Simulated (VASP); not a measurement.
# NaTl in VASP: a series of runs, part 3 of 3

VASP 6.6.1. The steps go on from the part before.

### Step 5. Electric field gradients, PBEsol (equal xy, yz and zx shear strains of +2 %)

INCAR

```
ALGO = Normal
EDIFF = 1E-8
ENCUT = 400
GGA = PS
GGA_COMPAT = False
ISIF = 2
ISMEAR = -1
LASPH = True
LCHARG = False
LEFG = True
LREAL = False
LWAVE = False
NBANDS = 28
NELM = 120
PREC = Accurate
SIGMA = 0.05
```

KPOINTS

```
k-points
0
Gamma
  10 10 10
```

POSCAR

```
NaTl
1.0
    0.0747060000      3.7726530000      3.7726530000
    3.7726530000      0.0747060000      3.7726530000
    3.7726530000      3.7726530000      0.0747060000
Na Tl
2 2
Direct
    0.5000000000      0.5000000000      0.5000000000
    0.7500000000      0.7500000000      0.7500000000
    0.0000000000      0.0000000000      0.0000000000
    0.2500000000      0.2500000000      0.2500000000
```

Potentials or basis: VASP PAW PBE potentials, release 64 (Na_pv, Tl_d).

On the command line:

```console
$ cat potpaw_PBE.64/Na_pv/POTCAR potpaw_PBE.64/Tl_d/POTCAR > POTCAR
$ mpirun -np 1 vasp_std > vasp.out
```

OUTCAR:

```text
EDIFF = 1E-8
   ENCUT = 400
   GGA = PS
   ISIF = 2
   ISMEAR = -1
   LASPH = True
   LREAL = False
   NELM = 120
   PREC = Accurate

 ion  position               nearest neighbor table
   1  0.500  0.500  0.500-   4 3.21   4 3.21   4 3.21   4 3.30
   2  0.750  0.750  0.750-   3 3.21   3 3.21   3 3.21   3 3.30
   3  0.000  0.000  0.000-   2 3.21   2 3.21   2 3.21   4 3.21   4 3.21   4 3.21   4 3.30   2 3.30

   4  0.250  0.250  0.250-   3 3.21   3 3.21   3 3.21   1 3.21   1 3.21   1 3.21   3 3.30   1 3.30

  LATTYP: Found a trigonal (rhomboedric) cell.
 ALAT       =     5.3358600341
 COS(alpha) =     0.5197000882

  Lattice vectors:

 A1 = (   0.0747060000,   3.7726530000,   3.7726530000)
 A2 = (   3.7726530000,   0.0747060000,   3.7726530000)
 A3 = (   3.7726530000,   3.7726530000,   0.0747060000)

Analysis of symmetry for initial positions (statically):
=====================================================================
 Subroutine PRICEL returns:
 Original cell was already a primitive cell.
[... 949 lines left out ...]
      3.81001      3.81001      3.81001         0.002641      0.002641      0.002641
      5.71501      5.71501      5.71501        -0.002641     -0.002641     -0.002641
      0.00000      0.00000      0.00000        -0.009376     -0.009376     -0.009376
      1.90500      1.90500      1.90500         0.009376      0.009376      0.009376
 -----------------------------------------------------------------------------------
    total drift:                                0.000000      0.000000      0.000000

  FREE ENERGIE OF THE ION-ELECTRON SYSTEM (eV)
  ---------------------------------------------------
  free  energy   TOTEN  =        -8.5825626036 eV

  energy  without entropy=       -8.5721827998  energy(sigma->0) =       -8.57737270

 Electric field gradients (V/A^2)
---------------------------------------------------------------------
 ion       V_xx      V_yy      V_zz      V_xy      V_xz      V_yz
---------------------------------------------------------------------
   1      -0.000     0.000     0.000     0.194     0.194     0.194
   2      -0.000     0.000     0.000     0.194     0.194     0.194
   3      -0.000     0.000    -0.000    16.293    16.293    16.293
   4      -0.000    -0.000    -0.000    16.293    16.293    16.293
---------------------------------------------------------------------

 Electric field gradients after diagonalization (V/A^2)
 (convention: |V_zz| > |V_xx| > |V_yy|)
----------------------------------------------------------------------
 ion       V_xx      V_yy      V_zz     asymmetry (V_yy - V_xx)/ V_zz
----------------------------------------------------------------------
   1      -0.194    -0.194     0.388       0.000
   2      -0.194    -0.194     0.388       0.000
   3     -16.293   -16.293    32.586       0.000
   4     -16.293   -16.293    32.586       0.000
----------------------------------------------------------------------

           NMR quadrupolar parameters

 Cq : quadrupolar parameter    Cq=e*Q*V_zz/h
 eta: asymmetry parameters     (V_yy - V_xx)/ V_zz
 Q  : nuclear electric quadrupole moment in mb (millibarn)
----------------------------------------------------------------------
 ion       Cq(MHz)       eta       Q (mb)
----------------------------------------------------------------------
   1       0.001       0.000       1.000
   2       0.001       0.000       1.000
   3       0.079       0.000       1.000
   4       0.079       0.000       1.000
----------------------------------------------------------------------
```

OSZICAR:

```text
N       E                     dE             d eps       ncg     rms          rms(c)
DAV:   1     0.283163232155E+03    0.28316E+03   -0.18264E+04  6524   0.126E+03
DAV:   2     0.636478602095E+01   -0.27680E+03   -0.27050E+03  6600   0.354E+02
DAV:   3    -0.848686520979E+01   -0.14852E+02   -0.14732E+02  7440   0.879E+01
DAV:   4    -0.874990137647E+01   -0.26304E+00   -0.26270E+00  7312   0.121E+01
DAV:   5    -0.875823456314E+01   -0.83332E-02   -0.83330E-02  7900   0.206E+00    0.264E+00
DAV:   6    -0.862727324611E+01    0.13096E+00   -0.18033E-01  7328   0.328E+00    0.173E+00
DAV:   7    -0.858604543198E+01    0.41228E-01   -0.75274E-02  7856   0.207E+00    0.849E-01
DAV:   8    -0.858257269954E+01    0.34727E-02   -0.10674E-02  7228   0.557E-01    0.631E-02
DAV:   9    -0.858255772833E+01    0.14971E-04   -0.51550E-04  6920   0.130E-01    0.355E-02
DAV:  10    -0.858256251883E+01   -0.47905E-05   -0.24453E-05  8100   0.334E-02    0.711E-03
DAV:  11    -0.858256249802E+01    0.20818E-07   -0.26622E-06  8024   0.163E-02    0.341E-03
DAV:  12    -0.858256253417E+01   -0.36154E-07   -0.25929E-07  6980   0.354E-03    0.892E-04
DAV:  13    -0.858256259649E+01   -0.62316E-07   -0.20049E-08  5268   0.936E-04    0.184E-04
DAV:  14    -0.858256260364E+01   -0.71559E-08   -0.22458E-09  3476   0.419E-04
   1 F= -.85825626E+01 E0= -.85773727E+01  d E =-.103798E-01
```

stdout:

```text
POSCAR found type information on POSCAR NaTl
 POSCAR found :  2 types and       4 ions
 scaLAPACK will be used
 -----------------------------------------------------------------------------
|                                                                             |
|                                                                             |
|     You enforced a specific xc type in the INCAR file but a different       |
|     I HOPE YOU KNOW WHAT YOU ARE DOING!                                     |
|                                                                             |
 -----------------------------------------------------------------------------

 LDA part: xc-table for (Slater+PW92), standard interpolation
 POSCAR, INCAR and KPOINTS ok, starting setup
 FFT: planning ... GRIDC
 FFT: planning ... GRID_SOFT
 FFT: planning ... GRID
 WAVECAR not read
 entering main loop
ion   1

ion   2

ion   3

ion   4
```

It took 2.8 min on 1 thread of Intel Xeon (Emerald Rapids), shared host; peak memory 0.33 GiB.

Results:

| Quantity | Value |
| --- | --- |
| Free energy | -8.5826 eV |
| Pressure | 0.0 GPa |
| Largest force | 0.016 eV/Å |
| Band gap on the k mesh | zero (bands 20 and 21 overlap by 1.24 eV) |
| Largest electric field gradient by atom | Na +0.4; Tl +32.6 V/Å² |

Forces on the atoms (eV/Å):
```
Na   0.003  0.003  0.003
Na  -0.003 -0.003 -0.003
Tl  -0.009 -0.009 -0.009
Tl   0.009  0.009  0.009
```

Stress tensor (GPa, compression positive):
```
-0.03 -0.36 -0.36
-0.36 -0.03 -0.36
-0.36 -0.36 -0.03
```

Electric field gradients, principal values (V/Å²):
```csv
atom,least,middle,greatest (by size)
1 Na,-0.194,-0.194,0.388
2 Na,-0.194,-0.194,0.388
3 Tl,-16.293,-16.293,32.586
4 Tl,-16.293,-16.293,32.586
```

Caveat: the cell differs from its parent crystal (equal xy, yz and zx shear strains of +2 %); without QUAD_EFG the Cq values of the log hold for a quadrupole moment of 1 mb, not for the nuclei; the PAW data sets were made with another functional, which shifts forces and pressure a little; spin-orbit coupling is left out, which moves the levels of the heavy elements.

### Step 6. Summary

| cell | cutoff (eV) | gap on the mesh (eV) | pressure (GPa) | largest force (eV/Å) |
| --- | --- | --- | --- | --- |
| a = 5.336 Å, angles 58.7°, 4 atoms | 520 | none | 0.1 | 0.02 |
| a = 5.230, b = 5.230, c = 5.177 Å, angles 60.3, 60.3, 59.3°, 4 atoms | 520 | none | 1.1 | - |
| a = 5.309, b = 5.309, c = 5.335 Å, angles 59.8, 59.8, 60.3°, 4 atoms | 520 | none | -0.4 | - |
| a = 5.336 Å, angles 58.7°, 4 atoms | 400 | none | 0.0 | 0.02 |

Alike in all rows: task electric field gradients; level PBEsol; potentials or basis VASP PAW PBE potentials, release 64 (Na_pv, Tl_d); no spin polarisation; k mesh 10 × 10 × 10; smearing fermi-dirac 0.05 eV.

Caveats: the PAW data sets were made with another functional, which shifts forces and pressure a little; spin-orbit coupling is left out, which moves the levels of the heavy elements.

Absolute energies hang on the potentials; compare differences alone.
